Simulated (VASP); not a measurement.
# YSc: single point with r2SCAN

The system is YSc.

```
Y Sc
1.0
     3.62577    0.00000    0.00000
    -1.81289    3.14001    0.00000
     0.00000    0.00000    5.24199
Y Sc
1 1
Direct
  0.00000 0.00000 0.00000
  0.33333 0.66667 0.50000
```

This cell differs from its parent crystal: strain +0.030 along x and y, -0.030 along z.

```yaml
Program: VASP 6.6.1
Task: single point
Functional: r2SCAN
Potentials_or_basis: VASP PAW PBE potentials, release 64 (Y_sv, Sc_sv)
Cutoff: 520 eV
k_mesh: 15 × 15 × 10
Occupations: gaussian, width 0.15 eV
Spin: no spin polarisation
```

| Quantity | Value |
| --- | --- |
| Pressure | -1.0 GPa |
| Band gap on the k mesh | zero (bands 11 and 12 overlap by 1.73 eV) |

Stress tensor (GPa, compression positive):
```
-2.43  0.00  0.00
 0.00 -2.43  0.00
 0.00  0.00  1.85
```

Levels at points of the mesh, in eV from the Fermi level:
```tsv
k point	band 7	band 8	band 9	band 10	band 11	band 12	band 13	band 14	band 15	band 16
(0.00, 0.00, 0.00)	-23.10	-23.10	-5.08	-1.64	1.15	1.60	1.60	2.16	2.16	2.43
(0.00, 0.00, 0.50)	-23.10	-23.10	-3.43	-3.36	1.14	1.41	1.41	1.52	1.52	1.55
```

It took 5.9 min on 1 thread of Intel(R) Xeon(R) Platinum 8488C (Sapphire Rapids), on a shared host, peak memory 0.34 GiB.

Caveat: the cell differs from its parent crystal (strain +0.030 along x and y, -0.030 along z); the PAW data sets were made with another functional, which shifts forces and pressure a little.
